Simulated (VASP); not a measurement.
**ZnCdS$_{2}$ in VASP 6.6.1, single-point calculation**

INCAR

```
EDIFF = 1E-7
LREAL = .FALSE.
GGA = PE
ISMEAR = -1
NELM = 120
IBRION = -1
NSW = 0
NBANDS = 26
ISIF = 2
LASPH = .TRUE.
ENCUT = 520
LWAVE = .FALSE.
LCHARG = .FALSE.
SIGMA = 0.02
PREC = Accurate
```

KPOINTS

```
KPOINTS created by Atomic Simulation Environment
0
Monkhorst-Pack
6 6 4
0 0 0
```

POSCAR

```
Zn Cd S
 1.0000000000000000
     3.9570878725964937    0.0000000000000000   -0.0000000000000000
     0.0000000000000000    3.9570878725964937    0.0000000000000000
    -0.0000000000000000    0.0000000000000000    5.7008858472882045
 Zn  Cd  S
   1   1   2
Cartesian
  0.0000000000000000  0.0000000000000000  2.8504429236441027
  1.9785439362982469  1.9785439362982469  0.0000000000000000
  1.9785439362982469  0.0000000000000000  1.5732352372504232
  0.0000000000000000  1.9785439362982469  4.1276506100377821
```

The recommended PBE PAW datasets give the neutral cell 36 valence electrons.

Command

```
mpirun -np 1 vasp_std
```

OSZICAR

```
N       E                     dE             d eps       ncg     rms          rms(c)
DAV:   1     0.265217498950E+03    0.26522E+03   -0.17246E+04   624   0.146E+03
DAV:   2     0.869157081242E+01   -0.25653E+03   -0.24442E+03   642   0.347E+02
DAV:   3    -0.134670751538E+02   -0.22159E+02   -0.21948E+02   760   0.104E+02
DAV:   4    -0.139032074868E+02   -0.43613E+00   -0.43535E+00   730   0.143E+01
DAV:   5    -0.139097676825E+02   -0.65602E-02   -0.65594E-02   744   0.175E+00    0.105E+01
DAV:   6    -0.129278291132E+02    0.98194E+00   -0.16993E+00   894   0.288E+01    0.807E+00
DAV:   7    -0.129236928044E+02    0.41363E-02   -0.11284E+00   688   0.734E+00    0.405E+00
DAV:   8    -0.129168257952E+02    0.68670E-02   -0.11416E-01   682   0.391E+00    0.735E-01
DAV:   9    -0.129160108885E+02    0.81491E-03   -0.81203E-03   732   0.113E+00    0.224E-01
DAV:  10    -0.129161849758E+02   -0.17409E-03   -0.16951E-03   708   0.400E-01    0.912E-02
DAV:  11    -0.129164090958E+02   -0.22412E-03   -0.48302E-04   648   0.239E-01    0.678E-02
DAV:  12    -0.129164229577E+02   -0.13862E-04   -0.90672E-05   704   0.927E-02    0.874E-03
DAV:  13    -0.129164251191E+02   -0.21614E-05   -0.11159E-05   748   0.255E-02    0.917E-03
DAV:  14    -0.129164258047E+02   -0.68559E-06   -0.98695E-07   654   0.637E-03    0.217E-03
DAV:  15    -0.129164258017E+02    0.30459E-08   -0.14319E-07   594   0.346E-03
   1 F= -.12916426E+02 E0= -.12916426E+02  d E =-.295647E-11
```

From OUTCAR

```
k-points           NKPTS =     12   k-points in BZ     NKDIM =     12   number of bands    NBANDS=     26

   NELECT =      36.0000    total number of electrons

   dimension x,y,z NGX =    30 NGY =   30 NGZ =   42
   dimension x,y,z NGXF=    60 NGYF=   60 NGZF=   84

  energy-cutoff  :      520.00
  volume of cell :       89.27
      direct lattice vectors                 reciprocal lattice vectors
     3.957087873  0.000000000  0.000000000     0.252711093  0.000000000  0.000000000
     0.000000000  3.957087873  0.000000000     0.000000000  0.252711093  0.000000000
     0.000000000  0.000000000  5.700885847     0.000000000  0.000000000  0.175411335

 k-points in reciprocal lattice and weights: KPOINTS created by Atomic Simulation Env
   0.08333333  0.08333333  0.12500000       0.056
   0.25000000  0.08333333  0.12500000       0.111
   0.41666667  0.08333333  0.12500000       0.111
   0.25000000  0.25000000  0.12500000       0.056
   0.41666667  0.25000000  0.12500000       0.111
   0.41666667  0.41666667  0.12500000       0.056
   0.08333333  0.08333333  0.37500000       0.056
   0.25000000  0.08333333  0.37500000       0.111
   ...

 E-fermi :   2.0132

 k-point     1 :       0.0833    0.0833    0.1250
  band No.  band energies     occupation
      1     -10.9833      2.00000
      2     -10.1849      2.00000
      3      -5.9560      2.00000
      4      -5.9434      2.00000
      5      -5.8107      2.00000
      6      -5.7446      2.00000
      7      -5.6071      2.00000
      8      -4.4559      2.00000
      9      -4.4441      2.00000
     10      -4.3416      2.00000
     11      -4.1512      2.00000
     12      -4.1102      2.00000
     13      -2.4841      2.00000
     14      -0.5003      2.00000
     15      -0.3992      2.00000
     16       0.7275      2.00000
     17       1.4141      2.00000
     18       1.5403      2.00000
     19       3.9755      0.00000
     20       5.6513      0.00000
     21       6.1827      0.00000
     22       7.8798      0.00000
     23       8.3389      0.00000
     24       8.5330      0.00000
     25      10.6732      0.00000
     26      11.9212      0.00000

 k-point     2 :       0.2500    0.0833    0.1250
  band No.  band energies     occupation
      1     -10.7920      2.00000
      2     -10.1943      2.00000
      3      -5.9579      2.00000
      4      -5.9251      2.00000
      5      -5.7224      2.00000
      6      -5.6668      2.00000
      7      -5.6438      2.00000
      8      -4.4661      2.00000
      9      -4.4377      2.00000
     10      -4.2509      2.00000
     11      -4.1440      2.00000
     12      -4.0573      2.00000
     13      -2.5960      2.00000
     14      -1.0583      2.00000
     15      -0.4468      2.00000
     16      -0.1251      2.00000
     17       1.0238      2.00000
     18       1.2512      2.00000
     19       4.8742      0.00000
     20       6.1237      0.00000
     21       7.2384      0.00000
     22       7.5843      0.00000
     23       8.8166      0.00000
     24       8.9807      0.00000
     25       9.7614      0.00000
     26      11.0258      0.00000

 ...

  Total        1.1216521      1.1216521      1.1315716      0.0000000      0.0000000      0.0000000
  in kB       20.1314486     20.1314486     20.3094834      0.0000000      0.0000000      0.0000000
  external PRESSURE =      20.1907936 kB  Pullay stress =       0.0000000 kB

 POSITION                                       TOTAL-FORCE (eV/Angst)
 -----------------------------------------------------------------------------------
      0.00000      0.00000      2.85044         0.000000      0.000000      0.000000
      1.97854      1.97854      0.00000         0.000000      0.000000      0.000000
      1.97854      0.00000      1.57324         0.000000      0.000000     -0.008043
      0.00000      1.97854      4.12765        -0.000000      0.000000      0.008043
 -----------------------------------------------------------------------------------
    total drift:                                0.000000      0.000000      0.000000

  FREE ENERGIE OF THE ION-ELECTRON SYSTEM (eV)
  ---------------------------------------------------
  free  energy   TOTEN  =       -12.9164258017 eV

  energy  without entropy=      -12.9164258017  energy(sigma->0) =      -12.91642580
```

It converged. Results: gap between bands v and c on the k mesh 2.44 eV; least direct gap on the k mesh 2.44 eV; pressure 2.0 GPa. Band v is the last that the valence electrons fill when counted band by band, and c is the next.

The shifted mesh misses Γ, so a band edge there is missed.

On sound settings PBE gives a gap of 1.45 eV on its mesh and a pressure of 2.0 GPa for the intended cell.

The run took about 25 s on one core of a shared host (Intel Xeon Platinum 8488C) and held 0.19 GiB at most.
